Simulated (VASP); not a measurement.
## Converging a slab model of the (2 1 1) face of Li (space group 229)

How far does the level below the vacuum of the (2 1 1) face of Li (space group 229) depend on the numerical settings, and how far on the functional?

Method: PBE; plane waves and PAW (Li), in the first sound run; inputs show where later runs differ, in VASP 6.6.1.

This is a report of a sequence of runs, with most program output left out.

## Step 1: The starting structure

The cell holds 8 atoms: 8 Li. Cell: a = 5.820 Å, b = 7.847 Å, c = 26.029 Å, α = 90.0°, β = 90.0°, γ = 160.7°. It derives from Li (Lithium). Vacuum lies along c.

Coordinates:

```xyz
8
Lattice="5.8195 0.0000 0.0000 -7.4067 2.5918 0.0000 0.0000 0.0000 26.0287" Properties=species:S:1:pos:R:3
Li   -1.1904    1.9438   18.0287
Li   -4.3646    2.3758   16.5960
Li   -0.1323    0.2160   15.1633
Li    2.5130    0.6479   13.7307
Li   -0.6613    1.0799   12.2980
Li   -3.8356    1.5119   10.8653
Li   -1.1904    1.9438    9.4327
Li   -4.3646    2.3758    8.0000
```

## Step 2: The base run

The base run sets the number that all others are held against.

INCAR reads:

```
SYSTEM = Li
PREC = Normal
ENCUT = 350
EDIFF = 1E-06
NELM = 120
ISMEAR = 0
SIGMA = 0.05
LREAL = .FALSE.
ALGO = Normal
GGA = PE
NBANDS = 12
LORBIT = 11
LWAVE = .FALSE.
LCHARG = .FALSE.
KPAR = 4
LASPH = .TRUE.
IDIPOL = 3
LDIPOL = .TRUE.
DIPOL = 0.5 0.5 0.5
LVHAR = .TRUE.
LVACPOTAV = .TRUE.
NEDOS = 1500
```

POSCAR reads:

```
Li
1.0
    5.8195156884      0.0000000000      0.0000000000
   -7.4066563307      2.5917898158      0.0000000000
    0.0000000000      0.0000000000     26.0286600801
Li
8
Direct
    0.7500000000      0.7500000000      0.6926464910
    0.4166666670      0.9166666670      0.6376046370
    0.0833333330      0.0833333330      0.5825627820
    0.7500000000      0.2500000000      0.5275209270
    0.4166666670      0.4166666670      0.4724790730
    0.0833333330      0.5833333330      0.4174372180
    0.7500000000      0.7500000000      0.3623953630
    0.4166666670      0.9166666670      0.3073535090
```

KPOINTS reads:

```
Automatic mesh
0
Gamma
13 13 1
0 0 0
```

PAW data sets: Li (PBE family, release 64).

Run with:

```
$ mpirun -np 4 vasp_std
```

Elapsed: 33 s, on 4 MPI ranks of Intel Xeon 6975P-C (Granite Rapids), shared host; peak memory 1.6 GiB; 1.8 min of CPU time.

This step gave:

* electronic cycles: 21
* electrons: 8
* free energy (TOTEN): -14.17 eV
* energy at zero smearing: -14.17 eV
* Fermi energy: -1.429 eV
* metallic: yes
* dipole moment: 0, 0, 0 e·Å
* vacuum levels: 1.52, 1.52 eV
* work functions of the upper and lower face: 2.949, 2.949 eV
* highest filled level below the vacuum: 2.949 eV

The planar average of the electrostatic potential oscillates, so the rows of the table below give means over windows of 1.41 Å about each position, cut where the curve ends. Its maxima inside the range that stand out by 2 % of the span (Å: eV): 8.7: 0.119, 10.2: 0.305, 11.6: 0.338, 13.0: 0.323, 14.4: 0.338, 15.8: 0.305, 17.4: 0.119. Its minima: 8.0: -1.05, 9.4: -0.821, 10.8: -0.800, 12.3: -0.787, 13.8: -0.787, 15.2: -0.800, 16.6: -0.821, 18.0: -1.05.

Zero at the Fermi level. Table of planar average of the electrostatic potential by height; means over each step:

height (Å), planar average of the electrostatic potential (eV) and a bar from the least value:
```
     0.70       2.95 ##############################
     2.11       2.95 ##############################
     3.52       2.95 ##############################
     4.93       2.91 ##############################
     6.34       2.45 ##########################
     7.75      -0.11 ###
     9.16      -0.37 #
    10.57      -0.28 ##
    11.98      -0.27 ##
    13.39      -0.28 ##
    14.80      -0.27 ##
    16.21      -0.29 ##
    17.62      -0.47 
    19.03       1.52 #################
    20.44       2.82 #############################
    21.85       2.94 ##############################
    23.26       2.95 ##############################
    24.67       2.95 ##############################
```

Density of states in the PAW spheres, an atom over height of the layer and energy from the Fermi level.

Values in states/eV, 22 rows by 8 columns, each cell a mean:
```
0.117 0.120 0.120 0.126 0.126 0.120 0.120 0.117
0.104 0.111 0.102 0.108 0.108 0.102 0.111 0.104
0.086 0.083 0.085 0.087 0.087 0.085 0.083 0.086
0.081 0.082 0.082 0.088 0.088 0.082 0.082 0.081
0.064 0.068 0.065 0.067 0.067 0.065 0.068 0.064
0.060 0.065 0.067 0.069 0.069 0.067 0.065 0.060
0.050 0.056 0.057 0.054 0.054 0.057 0.056 0.050
0.029 0.043 0.048 0.039 0.039 0.048 0.043 0.029
0.023 0.039 0.045 0.039 0.039 0.045 0.039 0.023
0.009 0.018 0.027 0.031 0.031 0.027 0.018 0.009
0.001 0.003 0.005 0.007 0.007 0.005 0.003 0.001
0.000 0.000 0.000 0.000 0.000 0.000 0.000 0.000
0.000 0.000 0.000 0.000 0.000 0.000 0.000 0.000
0.000 0.000 0.000 0.000 0.000 0.000 0.000 0.000
0.000 0.000 0.000 0.000 0.000 0.000 0.000 0.000
0.000 0.000 0.000 0.000 0.000 0.000 0.000 0.000
0.000 0.000 0.000 0.000 0.000 0.000 0.000 0.000
0.000 0.000 0.000 0.000 0.000 0.000 0.000 0.000
0.000 0.000 0.000 0.000 0.000 0.000 0.000 0.000
0.000 0.000 0.000 0.000 0.000 0.000 0.000 0.000
0.000 0.000 0.000 0.000 0.000 0.000 0.000 0.000
0.000 0.000 0.000 0.000 0.000 0.000 0.000 0.000
```
Columns: height of the layer (Å) from 8 to 18; rows upwards: energy from the Fermi level (eV) from -7.9 to 0.5.

Force by atom:

| atom | x (eV/Å) | y (eV/Å) | z (eV/Å) | size |
| --- | --- | --- | --- | --- |
| Li1 | -0.026 | 0.042 | -0.122 | 0.132 |
| Li2 | 0.028 | -0.045 | -0.023 | 0.058 |
| Li3 | -0.001 | 0.001 | 0.095 | 0.095 |
| Li4 | -0.001 | 0.001 | -0.016 | 0.016 |
| Li5 | 0.001 | -0.001 | 0.016 | 0.016 |
| Li6 | 0.001 | -0.001 | -0.095 | 0.095 |
| Li7 | -0.028 | 0.045 | 0.023 | 0.058 |
| Li8 | 0.026 | -0.042 | 0.122 | 0.132 |

The highest filled level lies 2.95 eV below the vacuum at the upper face.

The map of layer states is cut here 0.5 eV above the Fermi level, so it leaves out the states above that.

## Step 3: Another mesh, mesh points along a 4, k-mesh 4×4×1

The mesh decides how well the Fermi level or the band edge is found.

Changes to INCAR since step 2:

```diff
@@ -14,3 +14,4 @@
 LCHARG = .FALSE.
-KPAR = 4
+KPAR = 2
+NCORE = 2
 LASPH = .TRUE.
@@ -21,2 +22 @@
 LVACPOTAV = .TRUE.
-NEDOS = 1500
```

POSCAR is that of step 2.

KPOINTS reads:

```
Automatic mesh
0
Gamma
4 4 1
0 0 0
```

Run with:

```
$ mpirun -np 4 vasp_std
```

Run time: 11 s. Hardware: 4 MPI ranks; peak memory 0.91 GiB.

Numbers from this step:

```
free energy (TOTEN)                        : -13.94 eV
energy at zero smearing                    : -13.93 eV
Fermi energy                               : -1.502 eV
vacuum levels                              : 1.559, 1.559 eV
work functions of the upper and lower face : 3.061, 3.061 eV
highest filled level below the vacuum      : 3.061 eV
```

Force by atom:

| atom | x (eV/Å) | y (eV/Å) | z (eV/Å) | size |
| --- | --- | --- | --- | --- |
| Li1 | -0.0289 | 0.0471 | -0.0590 | 0.0808 |
| Li2 | 0.0359 | -0.0586 | -0.0257 | 0.0734 |
| Li3 | -0.0085 | 0.0139 | 0.0453 | 0.0481 |
| Li4 | -0.0159 | 0.0259 | -0.0197 | 0.0362 |
| Li5 | 0.0159 | -0.0259 | 0.0197 | 0.0362 |
| Li6 | 0.0085 | -0.0139 | -0.0453 | 0.0481 |
| Li7 | -0.0359 | 0.0586 | 0.0257 | 0.0734 |
| Li8 | 0.0289 | -0.0471 | 0.0590 | 0.0808 |

Against the base run its depth below the vacuum changes by +0.11 eV and the energy by +29.6 meV an atom.

## Step 4: Another mesh, mesh points along a 8, k-mesh 8×8×1

Changes to INCAR since step 3:

```diff
@@ -14,4 +14,3 @@
 LCHARG = .FALSE.
-KPAR = 2
-NCORE = 2
+KPAR = 4
 LASPH = .TRUE.
```

POSCAR is that of step 3.

KPOINTS reads:

```
Automatic mesh
0
Gamma
8 8 1
0 0 0
```

Run with:

```
$ mpirun -np 4 vasp_std
```

The job ended after 23 s (4 MPI ranks; peak memory 1.4 GiB; 75 s of CPU time).

Against the base run its depth below the vacuum changes by +0.01 eV and the energy by +5.0 meV an atom.

## Step 5: Another mesh, mesh points along a 20, k-mesh 20×20×1

INCAR is that of step 4.

POSCAR is that of step 4.

KPOINTS reads:

```
Automatic mesh
0
Gamma
20 20 1
0 0 0
```

Run with:

```
$ mpirun -np 4 vasp_std
```

Elapsed: 72 s, on 4 MPI ranks; peak memory 1.9 GiB.

Against the base run its depth below the vacuum changes by -0.00 eV and the energy by +0.5 meV an atom.

## Step 6: Comparing the runs

Times are for 4 MPI ranks of Intel Xeon 6975P-C (Granite Rapids), shared host. Results by setting:

| no. | mesh points along a | highest filled level below the vacuum (eV) | energy at zero smearing (eV) | time | memory (GiB) |
| --- | --- | --- | --- | --- | --- |
| 1 | 4 | 3.061 | -13.93 | 11 s | 0.91 |
| 2 | 8 | 2.960 | -14.13 | 23 s | 1.4 |
| 3 | 20 | 2.947 | -14.16 | 72 s | 1.9 |

## Step 7: Another vacuum, vacuum width 5

Too little vacuum lets the faces of neighbouring images overlap, and too much only costs plane waves.

INCAR is that of step 5.

POSCAR reads:

```
Li
1.0
    5.8195156884      0.0000000000      0.0000000000
   -7.4066563307      2.5917898158      0.0000000000
    0.0000000000      0.0000000000     15.0286600597
Li
8
Direct
    0.7500000000      0.7500000000      0.8336511712
    0.4166666670      0.9166666670      0.7383222661
    0.0833333330      0.0833333330      0.6429933593
    0.7500000000      0.2500000000      0.5476644525
    0.4166666670      0.4166666670      0.4523355475
    0.0833333330      0.5833333330      0.3570066407
    0.7500000000      0.7500000000      0.2616777339
    0.4166666670      0.9166666670      0.1663488288
```

KPOINTS reads:

```
Automatic mesh
0
Gamma
13 13 1
0 0 0
```

Run with:

```
$ mpirun -np 4 vasp_std
```

Elapsed: 16 s, on 4 MPI ranks; peak memory 1 GiB.

This step gave:

```yaml
electronic_cycles: 16
free_energy_toten: -14.19 eV
energy_at_zero_smearing: -14.19 eV
fermi_energy: -0.4346 eV
```

Force by atom:

| atom | x (eV/Å) | y (eV/Å) | z (eV/Å) | size |
| --- | --- | --- | --- | --- |
| Li1 | -0.0263 | 0.0429 | -0.0304 | 0.0588 |
| Li2 | 0.0280 | -0.0458 | -0.0260 | 0.0596 |
| Li3 | -0.0010 | 0.0016 | 0.0956 | 0.0956 |
| Li4 | -0.0007 | 0.0011 | -0.0192 | 0.0192 |
| Li5 | 0.0007 | -0.0011 | 0.0192 | 0.0192 |
| Li6 | 0.0010 | -0.0016 | -0.0956 | 0.0956 |
| Li7 | -0.0280 | 0.0458 | 0.0260 | 0.0596 |
| Li8 | 0.0263 | -0.0429 | 0.0304 | 0.0588 |

The program found no flat vacuum in this gap and printed no vacuum level, so no level below the vacuum can be given.

## Step 8: Another vacuum, vacuum width 8

INCAR is that of step 7.

POSCAR reads:

```
Li
1.0
    5.8195156884      0.0000000000      0.0000000000
   -7.4066563307      2.5917898158      0.0000000000
    0.0000000000      0.0000000000     18.0286600597
Li
8
Direct
    0.7500000000      0.7500000000      0.7781310432
    0.4166666670      0.9166666670      0.6986650317
    0.0833333330      0.0833333330      0.6191990187
    0.7500000000      0.2500000000      0.5397330058
    0.4166666670      0.4166666670      0.4602669942
    0.0833333330      0.5833333330      0.3808009813
    0.7500000000      0.7500000000      0.3013349683
    0.4166666670      0.9166666670      0.2218689568
```

KPOINTS is that of step 7.

Run with:

```
$ mpirun -np 4 vasp_std
```

It took 21 s on 4 MPI ranks; peak memory 1.2 GiB.

The program found no flat vacuum in this gap and printed no vacuum level, so no level below the vacuum can be given.

## Step 9: Another vacuum, vacuum width 24

INCAR is that of step 8.

POSCAR reads:

```
Li
1.0
    5.8195156884      0.0000000000      0.0000000000
   -7.4066563307      2.5917898158      0.0000000000
    0.0000000000      0.0000000000     34.0286600597
Li
8
Direct
    0.7500000000      0.7500000000      0.6473560822
    0.4166666670      0.9166666670      0.6052543449
    0.0833333330      0.0833333330      0.5631526068
    0.7500000000      0.2500000000      0.5210508687
    0.4166666670      0.4166666670      0.4789491313
    0.0833333330      0.5833333330      0.4368473932
    0.7500000000      0.7500000000      0.3947456551
    0.4166666670      0.9166666670      0.3526439178
```

KPOINTS is that of step 8.

Run with:

```
$ mpirun -np 4 vasp_std
```

The job ended after 52 s (4 MPI ranks; peak memory 1.9 GiB; 2.7 min of CPU time).

Against the base run its depth below the vacuum changes by +0.00 eV and the energy by -0.0 meV an atom.

## Step 10: The series together

Times are for 4 MPI ranks of Intel Xeon 6975P-C (Granite Rapids), shared host. The runs compared:

| no. | vacuum width | electronic cycles | pressure (GPa) | time | memory (GiB) |
| --- | --- | --- | --- | --- | --- |
| 1 | 5 | 16 | -0.7965 | 16 s | 1.0 |
| 2 | 8 | 17 | -0.6143 | 21 s | 1.2 |
| 3 | 24 | 22 | -0.3233 | 52 s | 1.9 |

## Step 11: A lower cutoff, ENCUT 210

A lower cutoff is cheaper, and the test is whether a potential difference survives it better than the total energy.

Changes to INCAR since step 9:

```diff
@@ -2,3 +2,3 @@
 PREC = Normal
-ENCUT = 350
+ENCUT = 210
 EDIFF = 1E-06
```

POSCAR reads:

```
Li
1.0
    5.8195156884      0.0000000000      0.0000000000
   -7.4066563307      2.5917898158      0.0000000000
    0.0000000000      0.0000000000     26.0286600801
Li
8
Direct
    0.7500000000      0.7500000000      0.6926464910
    0.4166666670      0.9166666670      0.6376046370
    0.0833333330      0.0833333330      0.5825627820
    0.7500000000      0.2500000000      0.5275209270
    0.4166666670      0.4166666670      0.4724790730
    0.0833333330      0.5833333330      0.4174372180
    0.7500000000      0.7500000000      0.3623953630
    0.4166666670      0.9166666670      0.3073535090
```

KPOINTS is that of step 9.

Run with:

```
$ mpirun -np 4 vasp_std
```

Run time: 15 s. Hardware: 4 MPI ranks; peak memory 0.99 GiB; 48 s of CPU time.

This step gave:

* electronic cycles: 21
* free energy (TOTEN): -14.16 eV
* energy at zero smearing: -14.16 eV
* Fermi energy: -1.429 eV
* vacuum levels: 1.521, 1.521 eV

Against the base run its depth below the vacuum changes by +0.00 eV and the energy by +0.6 meV an atom.

## Step 12: A lower cutoff, ENCUT 280

Changes to INCAR since step 11:

```diff
@@ -2,3 +2,3 @@
 PREC = Normal
-ENCUT = 210
+ENCUT = 280
 EDIFF = 1E-06
```

POSCAR is that of step 11.

KPOINTS is that of step 11.

Run with:

```
$ mpirun -np 4 vasp_std
```

Run time: 22 s. Hardware: 4 MPI ranks; peak memory 1.2 GiB.

Numbers from this step:

* free energy (TOTEN): -14.17 eV
* energy at zero smearing: -14.17 eV
* vacuum levels: 1.52, 1.52 eV
* work functions of the upper and lower face: 2.949, 2.949 eV
* highest filled level below the vacuum: 2.949 eV

Against the base run its depth below the vacuum changes by +0.00 eV and the energy by +0.0 meV an atom.

## Step 13: Another smearing width, SIGMA 0.02

The width trades sharpness at the Fermi level against the mesh needed.

Changes to INCAR since step 12:

```diff
@@ -2,3 +2,3 @@
 PREC = Normal
-ENCUT = 280
+ENCUT = 350
 EDIFF = 1E-06
@@ -6,3 +6,3 @@
 ISMEAR = 0
-SIGMA = 0.05
+SIGMA = 0.02
 LREAL = .FALSE.
```

POSCAR is that of step 12.

KPOINTS is that of step 12.

Run with:

```
$ mpirun -np 4 vasp_std
```

Elapsed: 36 s, on 4 MPI ranks; peak memory 1.6 GiB.

This step gave:

```
electronic cycles                          : 22
Fermi energy                               : -1.433 eV
vacuum levels                              : 1.529, 1.529 eV
work functions of the upper and lower face : 2.962, 2.962 eV
highest filled level below the vacuum      : 2.962 eV
```

Against the base run its depth below the vacuum changes by +0.01 eV and the energy by +0.0 meV an atom.

## Step 14: Another smearing width, SIGMA 0.4

Changes to INCAR since step 13:

```diff
@@ -6,3 +6,3 @@
 ISMEAR = 0
-SIGMA = 0.02
+SIGMA = 0.4
 LREAL = .FALSE.
```

POSCAR is that of step 13.

KPOINTS is that of step 13.

Run with:

```
$ mpirun -np 4 vasp_std
```

It took 36 s on 4 MPI ranks; peak memory 1.6 GiB.

Numbers from this step:

```
electronic cycles                          : 21
free energy (TOTEN)                        : -14.33 eV
energy at zero smearing                    : -14.16 eV
Fermi energy                               : -1.493 eV
vacuum levels                              : 1.536, 1.536 eV
work functions of the upper and lower face : 3.029, 3.029 eV
highest filled level below the vacuum      : 3.029 eV
```

Against the base run its depth below the vacuum changes by +0.08 eV and the energy by +0.1 meV an atom.

## Step 15: The ladder

Times are for 4 MPI ranks of Intel Xeon 6975P-C (Granite Rapids), shared host. Results by setting:

| no. | run | electronic cycles | cutoff used less the lowest (eV) | free energy (TOTEN) (eV) | pressure (GPa) | highest filled level below the vacuum (eV) | time | memory (GiB) |
| --- | --- | --- | --- | --- | --- | --- | --- | --- |
| 1 | base run | 21 | 140 | -14.17 | -0.4227 | 2.949 | 33 s | 1.6 |
| 2 | series over the cutoff | 21 | 0 | -14.16 | -0.4287 | 2.950 | 15 s | 0.99 |
| 3 | series over the cutoff | 21 | 70 | -14.17 | -0.4223 | 2.949 | 22 s | 1.2 |
| 4 | series over the smearing | 22 | 140 | -14.17 | -0.4243 | 2.962 | 36 s | 1.6 |
| 5 | series over the smearing | 21 | 140 | -14.33 | -0.4026 | 3.029 | 36 s | 1.6 |

## Step 16: Another level, functional LDA, disp none

This step: LDA; plane waves and PAW (Li) (VASP 6.6.1).

Beside the numerical settings stands the choice of exchange and correlation.

Changes to INCAR since step 14:

```diff
@@ -6,6 +6,6 @@
 ISMEAR = 0
-SIGMA = 0.4
+SIGMA = 0.05
 LREAL = .FALSE.
 ALGO = Normal
-GGA = PE
+GGA = CA
 NBANDS = 12
```

POSCAR is that of step 14.

KPOINTS is that of step 14.

Run with:

```
$ mpirun -np 4 vasp_std
```

It took 30 s on 4 MPI ranks; peak memory 1.2 GiB.

(Continued in part 2 of 2.)

[Lines on the potential files, build, host, timing and source positions are cut from VASP's logs without a mark.]

[Logs are printed without paths, hosts, clocks, repeated set-up lines and the standing remarks that a program may print on its own settings, such as how far it seeks lower states.]

[Hosts, paths, dates, database ids (printed as entryN), source tags and the programs' standing remarks are cut or masked in the printed files.]

[Runs that stopped without an error message from VASP are left out.]

[In band tables of VASP the shares of atoms and orbitals are scaled to a sum of 1 inside the atoms' spheres.]
